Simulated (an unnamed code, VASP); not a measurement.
# ScTe in two plane-wave programs

One calculation is typed for both programs; each brings its own data sets. How far apart do they land? The cell is taken from a series of runs on this material, whose earlier steps may have relaxed, scaled, displaced or heated it; both programs get it as it stands.

Method: plane waves, with VASP 6.6.1 beside it; PBEsol, spin-orbit coupling, in the unnamed code.

### Step 1. The structure

Symmetry: P6_3/mmc, No. 194, hexagonal system. The conventional cell has a = 4.122 Å, b = 4.122 Å, c = 6.735 Å, α = 90.00°, β = 90.00°, γ = 120.00°. Nearest to Sc lie 6 Te at 2.92 Å. Nearest to Te lie 6 Sc at 2.92 Å. Farther neighbours and most contacts between anions are not listed.

Structure file:

```cif
data_structure
_symmetry_space_group_name_H-M 'P6_3/mmc'
_symmetry_Int_Tables_number 194
_cell_length_a 4.1220
_cell_length_b 4.1220
_cell_length_c 6.7350
_cell_angle_alpha 90.000
_cell_angle_beta 90.000
_cell_angle_gamma 120.000
_cell_volume 99.10
loop_
_atom_site_label
_atom_site_type_symbol
_atom_site_symmetry_multiplicity
_atom_site_Wyckoff_symbol
_atom_site_fract_x
_atom_site_fract_y
_atom_site_fract_z
_atom_site_occupancy
Sc1 Sc 2 a 0.00000 0.00000 0.00000 1
Te1 Te 2 c 0.33333 0.66667 0.25000 1
```

### Step 2. VASP: relaxation of cell and atoms, PBEsol, spin-orbit coupling

The relaxed volume is the usual yardstick between codes: in a stiff, nearly cubic crystal its relative difference is about their pressure difference at one cell divided by the bulk modulus.

Lines of VASP's logs that name or quote its potential files are left out.

The input, INCAR:

```
SYSTEM = ScTe
PREC = Accurate
ENCUT = 500
EDIFF = 1E-07
NELM = 200
ISMEAR = 0
SIGMA = 0.1
LREAL = .FALSE.
ALGO = Normal
GGA = PS
LNONCOLLINEAR = .TRUE.
MAGMOM = 0 0 0 0 0 0 0 0 0 0 0 0
NBANDS = 46
GGA_COMPAT = .FALSE.
LASPH = .TRUE.
LSORBIT = .TRUE.
LMAXMIX = 4
LORBIT = 11
LWAVE = .FALSE.
LCHARG = .FALSE.
ISIF = 3
IBRION = 2
NSW = 80
EDIFFG = -0.005
NELMIN = 4
KPAR = 2
```

The input, POSCAR:

```
ScTe
1.0
    4.1220000000      0.0000000000      0.0000000000
   -2.0610000000      3.5697570000      0.0000000000
    0.0000000000      0.0000000000      6.7350000000
Sc Te
2 2
Direct
    0.0000000000      0.0000000000      0.0000000000
    0.0000000000      0.0000000000      0.5000000000
    0.3333333333      0.6666666667      0.2500000000
    0.6666666667      0.3333333333      0.7500000000
```

The input, KPOINTS:

```
Automatic mesh
0
Gamma
12 12 6
0 0 0
```

PAW data sets: Sc_sv and Te (PBE family, release 64).

Launch:

```bash
mpirun -np 2 vasp_ncl
```

Numbers of over 12 decimals in the logs are rounded to 6 here.

The program printed:

```text
[banner, memory and clock lines left out]
running    2 mpi-ranks, on    1 nodes
 distrk:  each k-point on    1 cores,    2 groups
 distr:  one band on    1 cores,    1 groups

 POSCAR found type information on POSCAR ScTe
 POSCAR found :  2 types and       4 ions
|                                                                             |
|               ----> ADVICE to this user running VASP <----                  |
|                                                                             |
|     You enforced a specific xc type in the INCAR file but a different       |
|     [... a line on the potential file left out ...]
|     I HOPE YOU KNOW WHAT YOU ARE DOING!                                     |
|                                                                             |

 LDA part: xc-table for (Slater+PW92), standard interpolation
 POSCAR, INCAR and KPOINTS ok, starting setup
 FFT: planning ... GRIDC
 FFT: planning ... GRID_SOFT
 FFT: planning ... GRID
 WAVECAR not read
 entering main loop
       N       E                     dE             d eps       ncg     rms          rms(c)
DAV:   1     0.494956094776E+03    0.49496E+03   -0.13717E+04  7040   0.137E+03
DAV:   2     0.309642595590E+02   -0.46399E+03   -0.45562E+03  9152   0.573E+02
DAV:   3    -0.240091301259E+02   -0.54973E+02   -0.53305E+02 12008   0.207E+02
DAV:   4    -0.271795561454E+02   -0.31704E+01   -0.31164E+01 11552   0.478E+01
DAV:   5    -0.272650868528E+02   -0.85531E-01   -0.84501E-01 11570   0.108E+01    0.115E+01
DAV:   6    -0.254170781477E+02    0.18480E+01   -0.71901E+00 10504   0.249E+01    0.489E+00
DAV:   7    -0.253516674752E+02    0.65411E-01   -0.33004E-01 11264   0.524E+00    0.255E+00
DAV:   8    -0.253356105368E+02    0.16057E-01   -0.20496E-02 10968   0.145E+00    0.133E+00
DAV:   9    -0.253327556872E+02    0.28548E-02   -0.72573E-03 10568   0.683E-01    0.176E-01
DAV:  10    -0.253326768321E+02    0.78855E-04   -0.15250E-03 10928   0.435E-01    0.105E-01
DAV:  11    -0.253326737750E+02    0.30571E-05   -0.17306E-04 11112   0.159E-01    0.424E-02
DAV:  12    -0.253326795506E+02   -0.57756E-05   -0.24095E-05 11578   0.485E-02    0.225E-02
DAV:  13    -0.253326781166E+02    0.14340E-05   -0.14089E-06 11176   0.137E-02    0.113E-02
DAV:  14    -0.253326766330E+02    0.14836E-05   -0.81524E-07  9520   0.752E-03    0.133E-03
DAV:  15    -0.253326767396E+02   -0.10662E-06   -0.55020E-08  6376   0.347E-03    0.942E-04
DAV:  16    -0.253326767756E+02   -0.35978E-07   -0.26871E-08  5600   0.181E-03
   1 F= -.25332677E+02 E0= -.25324490E+02  d E =-.253327E+02  mag=    -0.0000     0.0000    -0.0000
[...]
2 F= -.25338345E+02 E0= -.25329988E+02  d E =-.566788E-02  mag=     0.0000    -0.0000     0.0000
[...]
3 F= -.25348729E+02 E0= -.25340605E+02  d E =-.160521E-01  mag=    -0.0000    -0.0000     0.0000
[...]
4 F= -.25349558E+02 E0= -.25341651E+02  d E =-.168816E-01  mag=    -0.0000    -0.0000     0.0000
[...]
5 F= -.25347594E+02 E0= -.25340070E+02  d E =0.196403E-02  mag=     0.0000     0.0000    -0.0000
[...]
6 F= -.25350236E+02 E0= -.25342450E+02  d E =-.677183E-03  mag=    -0.0000     0.0000     0.0000
[...]
7 F= -.25350235E+02 E0= -.25342447E+02  d E =-.676922E-03  mag=    -0.0000    -0.0000     0.0000
 curvature:  -0.45 expect dE=-0.171E-04 dE for cont linesearch -0.153E-06
 ZBRENT: accuracy reached
 trial: gam=-0.06945 g(F)=  0.420E-45 g(S)=  0.382E-04 ort = 0.325E-04 (trialstep = 0.160E+01)
 search vector abs. value=  0.487E-04
 bond charge predicted
       N       E                     dE             d eps       ncg     rms          rms(c)
DAV:   1    -0.253503776683E+02   -0.14238E-03   -0.15252E-02  7690   0.187E+00    0.874E-02
DAV:   2    -0.253503338677E+02    0.43801E-04   -0.94617E-04 10866   0.373E-01    0.522E-02
DAV:   3    -0.253502745691E+02    0.59299E-04   -0.91002E-05 10956   0.128E-01    0.948E-03
DAV:   4    -0.253502746353E+02   -0.66159E-07   -0.74456E-06  9728   0.315E-02    0.540E-03
DAV:   5    -0.253502745982E+02    0.37086E-07   -0.38159E-07  9828   0.714E-03
   8 F= -.25350275E+02 E0= -.25342452E+02  d E =-.393414E-04  mag=    -0.0000     0.0000    -0.0000
 trial-energy change:   -0.000039  1 .order   -0.000040   -0.000057   -0.000023
 step:   2.9042(harm=  2.6337)  dis= 0.00000  next Energy=   -25.350283 (dE=-0.482E-04)
 reached required accuracy - stopping structural energy minimisation
```

From OUTCAR (step 2):

```text
ion  position               nearest neighbor table
   1  0.000  0.000  0.000-   3 2.92   4 2.92   4 2.92   3 2.92   4 2.92   3 2.92   2 3.37   2 3.37

  LATTYP: Found a hexagonal cell.
 ALAT       =     4.1220000000
 C/A-ratio  =     1.6339155750

 Subroutine GETGRP returns: Found 24 space group operations
 (whereof 12 operations were pure point group operations)

The static configuration has the point symmetry D_3d.
 The point group associated with its full space group is D_6h.

 Found     76 irreducible k-points:

   k-points           NKPTS =     76   k-points in BZ     NKDIM =     76   number of bands    NBANDS=     46

   dimension x,y,z NGX =    30 NGY =   30 NGZ =   50
   dimension x,y,z NGXF=    60 NGYF=   60 NGZF=  100

   ENCUT  =  500.0 eV  36.75 Ry    6.06 a.u.   7.52  7.52 12.28*2*pi/ulx,y,z

   NELECT =      34.0000    total number of electrons

 k-points in reciprocal lattice and weights: Automatic mesh
   0.00000000  0.00000000  0.00000000       0.001
   0.08333333  0.00000000  0.00000000       0.007
   0.16666667 -0.00000000  0.00000000       0.007
   0.25000000  0.00000000  0.00000000       0.007
   0.33333333  0.00000000  0.00000000       0.007
   0.41666667  0.00000000  0.00000000       0.007
   0.50000000  0.00000000  0.00000000       0.003
   0.08333333  0.08333333  0.00000000       0.007
   0.16666667  0.08333333  0.00000000       0.014
[...]
0.33333333  0.25000000  0.50000000       0.014
   0.33333333  0.33333333  0.50000000       0.002

 average (electrostatic) potential at core
       1 -44.1524       2 -44.1524       3 -87.5861       4 -87.5861

 E-fermi :   7.3325

 k-point     1 :       0.0000    0.0000    0.0000
  band No.  band energies     occupation
    ...
     30       6.0936      1.00000
     31       6.2996      1.00000
     32       6.2996      1.00000
     33       6.3805      1.00000
     34       6.3805      1.00000
     35       7.4800      0.01849
     36       7.4800      0.01849
     37       7.4949      0.01081
     38       7.4949      0.01081
     39       7.5186      0.00425
    ...

 k-point     2 :       0.0833    0.0000    0.0000
  band No.  band energies     occupation
    ...
     30       5.5956      1.00000
     31       5.9544      1.00000
     32       5.9544      1.00000
     33       6.4292      1.00000
     34       6.4292      1.00000
     35       7.5838      0.00019
     36       7.5838      0.00019
     37       7.6091      0.00005
     38       7.6091      0.00005
     39       7.7354      0.00000
    ...

 k-point     3 :       0.1667   -0.0000    0.0000
  band No.  band energies     occupation
    ...
     30       4.8694      1.00000
     31       5.4474      1.00000
     32       5.4474      1.00000
     33       6.4621      1.00000
     34       6.4621      1.00000
     35       7.7604      0.00000
     36       7.7604      0.00000
     37       7.7782      0.00000
     38       7.7782      0.00000
     39       8.0203      0.00000
    ...

  Total        0.0020222      0.0020222     -0.0199813      0.0000000     -0.0000000      0.0000000
  in kB        0.0329222      0.0329222     -0.3253078      0.0000000     -0.0000000      0.0000000
  external PRESSURE =      -0.0864878 kB  Pullay stress =       0.0000000 kB

  energy-cutoff  :      500.00
  volume of cell :       98.41
      direct lattice vectors                 reciprocal lattice vectors
     4.036694740  0.000000000 -0.000000000     0.247727427  0.143025485 -0.000000000
    -2.018347370  3.495880460  0.000000000    -0.000000000  0.286050971 -0.000000000
    -0.000000000  0.000000000  6.973600375     0.000000000 -0.000000000  0.143397950

 POSITION                                       TOTAL-FORCE (eV/Angst)
 -----------------------------------------------------------------------------------
     -0.00000      0.00000      6.97360         0.000000     -0.000000     -0.000000
     -0.00000      0.00000      3.48680         0.000000      0.000000     -0.000000
     -0.00000      2.33059      1.74340         0.000000     -0.000000     -0.000000
      2.01835      1.16529      5.23020        -0.000000      0.000000      0.000000
 -----------------------------------------------------------------------------------
    total drift:                                0.000000      0.000000      0.000000

  FREE ENERGIE OF THE ION-ELECTRON SYSTEM (eV)
  ---------------------------------------------------
  free  energy   TOTEN  =       -25.3502745982 eV

  energy  without entropy=      -25.3346293353  energy(sigma->0) =      -25.34245197

 reached required accuracy - stopping structural energy minimisation

 Spin-Orbit-Coupling matrix elements
 Ion:    1  E_soc:     -0.0080841
 Ion:    2  E_soc:     -0.0080841
 Ion:    3  E_soc:     -0.1794611
 Ion:    4  E_soc:     -0.1794611

 total charge
# of ion       s       p       d       tot
------------------------------------------
    1        2.160   6.116   1.166   9.443
    2        2.160   6.116   1.166   9.443
    3        1.336   2.131   0.048   3.515
    4        1.336   2.131   0.048   3.515
--------------------------------------------------
tot          6.993  16.494   2.428  25.915

 magnetization (x)
# of ion       s       p       d       tot
------------------------------------------
    1        0.000  -0.000   0.000  -0.000
    2        0.000   0.000   0.000   0.000
    3        0.000   0.000   0.000   0.000
    4        0.000   0.000   0.000   0.000
--------------------------------------------------
tot          0.000  -0.000   0.000   0.000

 magnetization (y)
# of ion       s       p       d       tot
------------------------------------------
    1       -0.000   0.000   0.000   0.000
    2        0.000  -0.000   0.000  -0.000
    3        0.000   0.000   0.000   0.000
    4       -0.000   0.000   0.000   0.000
--------------------------------------------------
tot         -0.000   0.000   0.000   0.000

 magnetization (z)
# of ion       s       p       d       tot
------------------------------------------
    1       -0.000  -0.000  -0.000  -0.000
    2        0.000  -0.000  -0.000  -0.000
    3        0.000   0.000   0.000   0.000
    4        0.000   0.000   0.000   0.000
--------------------------------------------------
tot          0.000  -0.000  -0.000  -0.000

[... 3 further parts left out ...]
```

[end of part 1 of 2]

[Lines on the potential files, build, host, timing and source positions are cut from VASP's logs without a mark.]

[Logs are printed without paths, hosts, clocks, repeated set-up lines and the standing remarks that a program may print on its own settings, such as how far it seeks lower states.]

[Hosts, paths, dates, database ids (printed as entryN), source tags and the programs' standing remarks are cut or masked in the printed files.]

[VASP runs that did not converge can be left out without a line of their own.]
